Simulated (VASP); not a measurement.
**Fe2B: how cutoff and mesh change the moments**

How far do the magnetic moments of Fe2B depend on cutoff and mesh? The starting structure is a measured crystal structure from the Crystallography Open Database. The reference starts from ferromagnetic moments.

Method: Kohn-Sham DFT with plane waves and PAW; PBEsol, in VASP 6.6.1.

The database entry behind the starting cell differs from later determinations by our own check (0.1 to 0.3 % short, probably kX units), so it need not match the best structure at ambient conditions.

## (1) Set-up

Symmetry: I4/mcm, No. 140, tetragonal system. Conventional cell: a = 5.099 Å, b = 5.099 Å, c = 4.240 Å, α = 90.00°, β = 90.00°, γ = 90.00°. Fe has 4 B at 2.18 Å and 3 Fe at 2.41 to 2.43 Å nearest. B has 2 B at 2.12 Å and 8 Fe at 2.18 Å nearest. Farther neighbours are not listed.

## (2) Reference run

Input file INCAR:

```
SYSTEM = Fe2B
PREC = Accurate
ENCUT = 400
EDIFF = 1E-06
NELM = 150
ISMEAR = 1
SIGMA = 0.15
LREAL = .FALSE.
ALGO = Normal
GGA = PS
NBANDS = 28
ISPIN = 2
MAGMOM = 3 3 3 3 0 0
LMAXMIX = 4
LORBIT = 11
LWAVE = .FALSE.
LCHARG = .FALSE.
KPAR = 4
```

Input file POSCAR:

```
Fe2B
1.0
   -2.5495000000      2.5495000000      2.1200000000
    2.5495000000     -2.5495000000      2.1200000000
    2.5495000000      2.5495000000     -2.1200000000
Fe B
4 2
Direct
    0.6670000000      0.8330000000      0.5000000000
    0.8330000000      0.3330000000      0.1660000000
    0.3330000000      0.1670000000      0.5000000000
    0.1670000000      0.6670000000      0.8340000000
    0.2500000000      0.2500000000      0.0000000000
    0.7500000000      0.7500000000      0.0000000000
```

Input file KPOINTS:

```
Automatic mesh
0
Gamma
10 10 10
0 0 0
```

Potentials, in the order of the species: Fe and B (PBE family, release 64).

Launch:

```bash
$ mpirun -np 4 vasp_std
```

Log:

```text
[banner, memory and clock lines left out]
running    4 mpi-ranks, on    1 nodes
 distrk:  each k-point on    1 cores,    4 groups
 distr:  one band on    1 cores,    1 groups

 POSCAR found type information on POSCAR FeB
 POSCAR found :  2 types and       6 ions
|                                                                             |
|               ----> ADVICE to this user running VASP <----                  |
|                                                                             |
|     You enforced a specific xc type in the INCAR file but a different       |
|     [... a line on the potential file left out ...]
|     I HOPE YOU KNOW WHAT YOU ARE DOING!                                     |
|                                                                             |

 LDA part: xc-table for (Slater+PW92), standard interpolation
 POSCAR, INCAR and KPOINTS ok, starting setup
 FFT: planning ... GRIDC
 FFT: planning ... GRID_SOFT
 FFT: planning ... GRID
 WAVECAR not read
 entering main loop
       N       E                     dE             d eps       ncg     rms          rms(c)
DAV:   1     0.242402586195E+03    0.24240E+03   -0.13960E+04 11424   0.141E+03
DAV:   2    -0.399855503280E+02   -0.28239E+03   -0.26809E+03 11428   0.338E+02
DAV:   3    -0.602549528942E+02   -0.20269E+02   -0.18588E+02 13540   0.111E+02
DAV:   4    -0.611766147887E+02   -0.92166E+00   -0.90326E+00 15228   0.230E+01
DAV:   5    -0.611976750248E+02   -0.21060E-01   -0.21024E-01 14568   0.304E+00    0.338E+01
DAV:   6    -0.560625463618E+02    0.51351E+01   -0.10368E+02 15820   0.134E+02    0.199E+01
DAV:   7    -0.519122337054E+02    0.41503E+01   -0.21738E+01 14000   0.671E+01    0.889E+00
DAV:   8    -0.519344386776E+02   -0.22205E-01   -0.14167E+00 13336   0.812E+00    0.328E+00
DAV:   9    -0.518588484191E+02    0.75590E-01   -0.14787E-01 14960   0.494E+00    0.107E+00
DAV:  10    -0.518515679051E+02    0.72805E-02   -0.12353E-02 13996   0.916E-01    0.379E-01
DAV:  11    -0.518506122801E+02    0.95562E-03   -0.17260E-03 12424   0.450E-01    0.961E-02
DAV:  12    -0.518506143337E+02   -0.20536E-05   -0.81730E-05 15232   0.813E-02    0.377E-02
DAV:  13    -0.518506176024E+02   -0.32687E-05   -0.22283E-05 15800   0.392E-02    0.148E-02
DAV:  14    -0.518506180532E+02   -0.45078E-06   -0.30255E-06  9076   0.217E-02
   1 F= -.51850618E+02 E0= -.51850656E+02  d E =0.112672E-03  mag=     7.4301
```

It took 39 s on 4 MPI ranks of AMD EPYC 9R45, shared host; peak memory 1.1 GiB; 2.5 min of CPU time.

Lines that name or quote the potential files are left out of all logs, and their timing lines are given in words.

From OUTCAR (step 2):

```text
ion  position               nearest neighbor table
   1  0.667  0.833  0.500-   5 2.18   6 2.18   6 2.18   5 2.18   3 2.41   3 2.43   3 2.43   4 2.69
                             2 2.69   2 2.69   4 2.69   4 2.72   2 2.72   4 2.72   2 2.72
   2  0.833  0.333  0.166-   5 2.18   6 2.18   6 2.18   5 2.18   4 2.41   4 2.43   4 2.43   1 2.69
                             3 2.69   3 2.69   1 2.69   3 2.72   1 2.72   3 2.72   1 2.72
   3  0.333  0.167  0.500-   6 2.18   5 2.18   5 2.18   6 2.18   1 2.41   1 2.43   1 2.43   2 2.69
                             4 2.69   4 2.69   2 2.69   2 2.72   4 2.72   4 2.72   2 2.72
   4  0.167  0.667  0.834-   6 2.18   5 2.18   5 2.18   6 2.18   2 2.41   2 2.43   2 2.43   3 2.69
                             1 2.69   1 2.69   3 2.69   3 2.72   1 2.72   1 2.72   3 2.72
   5  0.250  0.250  0.000-   6 2.12   6 2.12   2 2.18   3 2.18   4 2.18   2 2.18   3 2.18   4 2.18
                             1 2.18   1 2.18
   6  0.750  0.750  0.000-   5 2.12   5 2.12   1 2.18   2 2.18   4 2.18   3 2.18   1 2.18   3 2.18
                             4 2.18   2 2.18

  LATTYP: Found a body centered tetragonal cell.
 ALAT       =     5.0990000000
 C/A-ratio  =     0.8315355952

 Subroutine GETGRP returns: Found 16 space group operations
 (whereof  8 operations were pure point group operations)

The static configuration has the point symmetry C_4h.
 The point group associated with its full space group is D_4h.

 Found    102 irreducible k-points:

   k-points           NKPTS =    102   k-points in BZ     NKDIM =    102   number of bands    NBANDS=     28

   dimension x,y,z NGX =    28 NGY =   28 NGZ =   28
   dimension x,y,z NGXF=    56 NGYF=   56 NGZF=   56

   ENCUT  =  400.0 eV  29.40 Ry    5.42 a.u.   6.82  6.82  6.82*2*pi/ulx,y,z

   NELECT =      38.0000    total number of electrons

 k-points in reciprocal lattice and weights: Automatic mesh
   0.00000000  0.00000000  0.00000000       0.001
   0.10000000  0.00000000 -0.00000000       0.008
   0.20000000  0.00000000 -0.00000000       0.008
   0.30000000  0.00000000  0.00000000       0.008
   0.40000000  0.00000000  0.00000000       0.008
   0.50000000  0.00000000 -0.00000000       0.004
   0.10000000  0.10000000 -0.00000000       0.008
   0.20000000  0.10000000 -0.00000000       0.016
   0.30000000  0.10000000 -0.00000000       0.016
[...]
-0.40000000 -0.40000000  0.40000000       0.002
   0.50000000  0.50000000  0.50000000       0.001

 average (electrostatic) potential at core
       1 -42.3034       2 -42.3034       3 -42.3034       4 -42.3034       5 -26.0191
       6 -26.0191

 E-fermi :   6.8814

 spin component 1
 k-point     1 :       0.0000    0.0000    0.0000
  band No.  band energies     occupation
    ...
     17       5.0688      1.00000
     18       5.3019      1.00000
     19       5.8666      1.00000
     20       5.8666      1.00000
     21       6.3082      1.00000
     22       7.2854     -0.00047
     23       8.3606     -0.00000
     24       8.3606     -0.00000
     25       9.8618     -0.00000
     26       9.8618     -0.00000
    ...

 k-point     2 :       0.1000    0.0000   -0.0000
  band No.  band energies     occupation
    ...
     17       5.1104      1.00000
     18       5.4160      1.00000
     19       5.8509      1.00000
     20       5.8700      1.00000
     21       6.2523      1.00000
     22       7.2200     -0.00319
     23       8.0867     -0.00000
     24       8.1293     -0.00000
     25       9.6284     -0.00000
     26       9.8987      0.00000
    ...

 k-point     3 :       0.2000    0.0000   -0.0000
  band No.  band energies     occupation
    ...
     17       5.2539      1.00000
     18       5.5872      1.00000
     19       5.8234      1.00000
     20       5.8914      1.00000
     21       6.1092      1.00000
     22       6.8943      0.42738
     23       7.5711     -0.00000
     24       7.9615     -0.00000
     25       8.9261     -0.00000
     26       9.8507     -0.00000
    ...

 k-point     4 :       0.3000    0.0000    0.0000
  band No.  band energies     occupation
    ...
     18       5.6627      1.00000
     19       5.7964      1.00000
     20       5.9251      1.00000
     21       5.9807      1.00000
     22       6.4583      1.00025
     23       7.1212     -0.02311
     24       7.9390     -0.00000
     25       8.1850     -0.00000
     26       9.6431     -0.00000
     27      11.7816      0.00000
    ...

 k-point     5 :       0.4000    0.0000    0.0000
  band No.  band energies     occupation
    ...
     19       5.8802      1.00000
     20       5.9437      1.00000
     21       5.9643      1.00000
     22       6.1819      1.00000
     23       6.7669      0.98003
     24       7.0872     -0.03274
     25       8.4971     -0.00000
     26       9.3116     -0.00000
     27      12.2643      0.00000
     28      12.7161      0.00000

 k-point     6 :       0.5000    0.0000   -0.0000
  band No.  band energies     occupation
    ...
     20       5.9788      1.00000
     21       6.1981      1.00000
     22       6.1981      1.00000
     23       6.5228      1.00186
     24       6.5228      1.00186
     25       8.9096     -0.00000
     26       8.9096     -0.00000
     27      13.0036      0.00000
     28      13.0079      0.00000

  Total       -5.1833210     -5.1833210     -4.2965664      0.0000000      0.0000000      0.0000000
  in kB     -150.6651494   -150.6651494   -124.8895847      0.0000000      0.0000000      0.0000000
  external PRESSURE =    -142.0732945 kB  Pullay stress =       0.0000000 kB

  energy-cutoff  :      400.00
  volume of cell :       55.12
      direct lattice vectors                 reciprocal lattice vectors
    -2.549500000  2.549500000  2.120000000     0.000000000  0.196116886  0.235849057
     2.549500000 -2.549500000  2.120000000     0.196116886  0.000000000  0.235849057
     2.549500000  2.549500000 -2.120000000     0.196116886  0.196116886  0.000000000

 POSITION                                       TOTAL-FORCE (eV/Angst)
 -----------------------------------------------------------------------------------
      1.69797      0.85153      2.12000         0.032711     -0.032711      0.000000
     -0.85153      1.69797      2.12000         0.032711      0.032711      0.000000
      0.85153      1.69797      0.00000        -0.032711      0.032711      0.000000
      3.40103      0.85153      0.00000        -0.032711     -0.032711     -0.000000
      0.00000      0.00000      1.06000        -0.000000      0.000000      0.000000
      0.00000      0.00000      3.18000        -0.000000      0.000000      0.000000
 -----------------------------------------------------------------------------------
    total drift:                               -0.000000     -0.000000      0.000000

  FREE ENERGIE OF THE ION-ELECTRON SYSTEM (eV)
  ---------------------------------------------------
  free  energy   TOTEN  =       -51.8506180532 eV

  energy  without entropy=      -51.8507307252  energy(sigma->0) =      -51.85065561

 total charge
# of ion       s       p       d       tot
------------------------------------------
    1        0.465   0.646   6.333   7.444
    2        0.465   0.646   6.333   7.444
    3        0.465   0.646   6.333   7.444
    4        0.465   0.646   6.333   7.444
    5        0.675   1.118   0.000   1.793
    6        0.675   1.118   0.000   1.793
--------------------------------------------------
tot          3.212   4.820  25.331  33.363

 magnetization (x)
# of ion       s       p       d       tot
------------------------------------------
    1       -0.003  -0.027   1.945   1.915
    2       -0.003  -0.027   1.945   1.915
    3       -0.003  -0.027   1.945   1.915
    4       -0.003  -0.027   1.945   1.915
    5       -0.024  -0.093   0.000  -0.117
    6       -0.024  -0.093   0.000  -0.117
--------------------------------------------------
tot         -0.062  -0.292   7.781   7.427

[... 6 further parts left out ...]
```

The PAW data sets were made with PBE, which is usual practice but a small mismatch for other functionals. At this level the cell is under a tension of 14.2 GPa, so at these settings it is away from equilibrium.

Reference: the moments inside the Fe spheres have a mean size of 1.92 μB, and the cell carries 7.43 μB, with no gap.

## (3) Run with a 5×5×5 mesh

Against step 2 the input has a 5×5×5 mesh.

INCAR is that of step 2.

POSCAR is that of step 2.

Input file KPOINTS:

```
Automatic mesh
0
Gamma
5 5 5
0 0 0
```

Launch:

```bash
$ mpirun -np 4 vasp_std
```

Log:

```text
[banner, memory and clock lines left out]
running    4 mpi-ranks, on    1 nodes
[...]
[... a notice as in an earlier step ...]

 LDA part: xc-table for (Slater+PW92), standard interpolation
 POSCAR, INCAR and KPOINTS ok, starting setup
[...]
entering main loop
       N       E                     dE             d eps       ncg     rms          rms(c)
DAV:   1     0.242871765565E+03    0.24287E+03   -0.14060E+04  2016   0.142E+03
DAV:   2    -0.398901222782E+02   -0.28276E+03   -0.26809E+03  2016   0.337E+02
DAV:   3    -0.603091086354E+02   -0.20419E+02   -0.18804E+02  2436   0.111E+02
DAV:   4    -0.611765771617E+02   -0.86747E+00   -0.85399E+00  2640   0.222E+01
[...]
DAV:  13    -0.518676563053E+02    0.15169E-05   -0.16235E-05  2728   0.310E-02    0.228E-02
DAV:  14    -0.518676574376E+02   -0.11323E-05   -0.31144E-06  1672   0.160E-02    0.693E-03
DAV:  15    -0.518676573558E+02    0.81830E-07   -0.49719E-07  1084   0.765E-03
   1 F= -.51867657E+02 E0= -.51872232E+02  d E =0.137242E-01  mag=     7.6312
```

Wall time 10 s (4 MPI ranks); peak memory 0.66 GiB.

From OUTCAR (step 3):

```text
  Total       -4.9726986     -4.9726986     -4.0323224      0.0000000     -0.0000000      0.0000000
  in kB     -144.5429241   -144.5429241   -117.2087271      0.0000000     -0.0000000      0.0000000
  external PRESSURE =    -135.4315251 kB  Pullay stress =       0.0000000 kB

 POSITION                                       TOTAL-FORCE (eV/Angst)
 -----------------------------------------------------------------------------------
      1.69797      0.85153      2.12000         0.061043     -0.061043     -0.000000
     -0.85153      1.69797      2.12000         0.061043      0.061043     -0.000000
      0.85153      1.69797      0.00000        -0.061043      0.061043     -0.000000
      3.40103      0.85153      0.00000        -0.061043     -0.061043      0.000000
      0.00000      0.00000      1.06000         0.000000      0.000000     -0.000000
      0.00000      0.00000      3.18000         0.000000      0.000000     -0.000000
 -----------------------------------------------------------------------------------
    total drift:                               -0.000000     -0.000000      0.000000

  FREE ENERGIE OF THE ION-ELECTRON SYSTEM (eV)
  ---------------------------------------------------
  free  energy   TOTEN  =       -51.8676573558 eV

  energy  without entropy=      -51.8813815077  energy(sigma->0) =      -51.87223207

 magnetization (x)
# of ion       s       p       d       tot
------------------------------------------
    1       -0.003  -0.024   1.991   1.964
    2       -0.003  -0.024   1.991   1.964
    3       -0.003  -0.024   1.991   1.964
    4       -0.003  -0.024   1.991   1.964
    5       -0.025  -0.093   0.000  -0.117
    6       -0.025  -0.093   0.000  -0.117
--------------------------------------------------
tot         -0.062  -0.283   7.965   7.620

[... 1 part as in an earlier step ...]

[... 2 further parts left out ...]
[key lines of the parts left out:]
E-fermi :   6.8686
```

A 5×5×5 mesh: the moments inside the Fe spheres have a mean size of 1.96 μB, and the cell carries 7.63 μB, with no gap.

## (4) Run with a 12×12×12 mesh

Against step 2 the input has a 12×12×12 mesh.

INCAR is that of step 3.

POSCAR is that of step 3.

Input file KPOINTS:

```
Automatic mesh
0
Gamma
12 12 12
0 0 0
```

Launch:

```bash
$ mpirun -np 4 vasp_std
```

Log:

```text
[... set-up lines as in an earlier step ...]
 entering main loop
       N       E                     dE             d eps       ncg     rms          rms(c)
DAV:   1     0.241987450883E+03    0.24199E+03   -0.13944E+04 18264   0.141E+03
DAV:   2    -0.397705289296E+02   -0.28176E+03   -0.26758E+03 18264   0.338E+02
DAV:   3    -0.602557000348E+02   -0.20485E+02   -0.18744E+02 21644   0.111E+02
DAV:   4    -0.611760145961E+02   -0.92031E+00   -0.90335E+00 24208   0.232E+01
[...]
DAV:  12    -0.518509669946E+02   -0.23214E-05   -0.82933E-05 24604   0.828E-02    0.374E-02
DAV:  13    -0.518509699903E+02   -0.29958E-05   -0.21815E-05 24976   0.394E-02    0.148E-02
DAV:  14    -0.518509704979E+02   -0.50754E-06   -0.29264E-06 13628   0.211E-02
   1 F= -.51850970E+02 E0= -.51851300E+02  d E =0.989875E-03  mag=     7.4423
```

Run time: 62 s. Hardware: 4 MPI ranks; peak memory 1.4 GiB; 4 min of CPU time.

(Continued in part 2 of 2.)

[Lines on the potential files, build, host, timing and source positions are cut from VASP's logs without a mark.]

[Logs are printed without paths, hosts, clocks, repeated set-up lines and the standing remarks that a program may print on its own settings, such as how far it seeks lower states.]

[Hosts, paths, dates, database ids (printed as entryN), source tags and the programs' standing remarks are cut or masked in the printed files.]
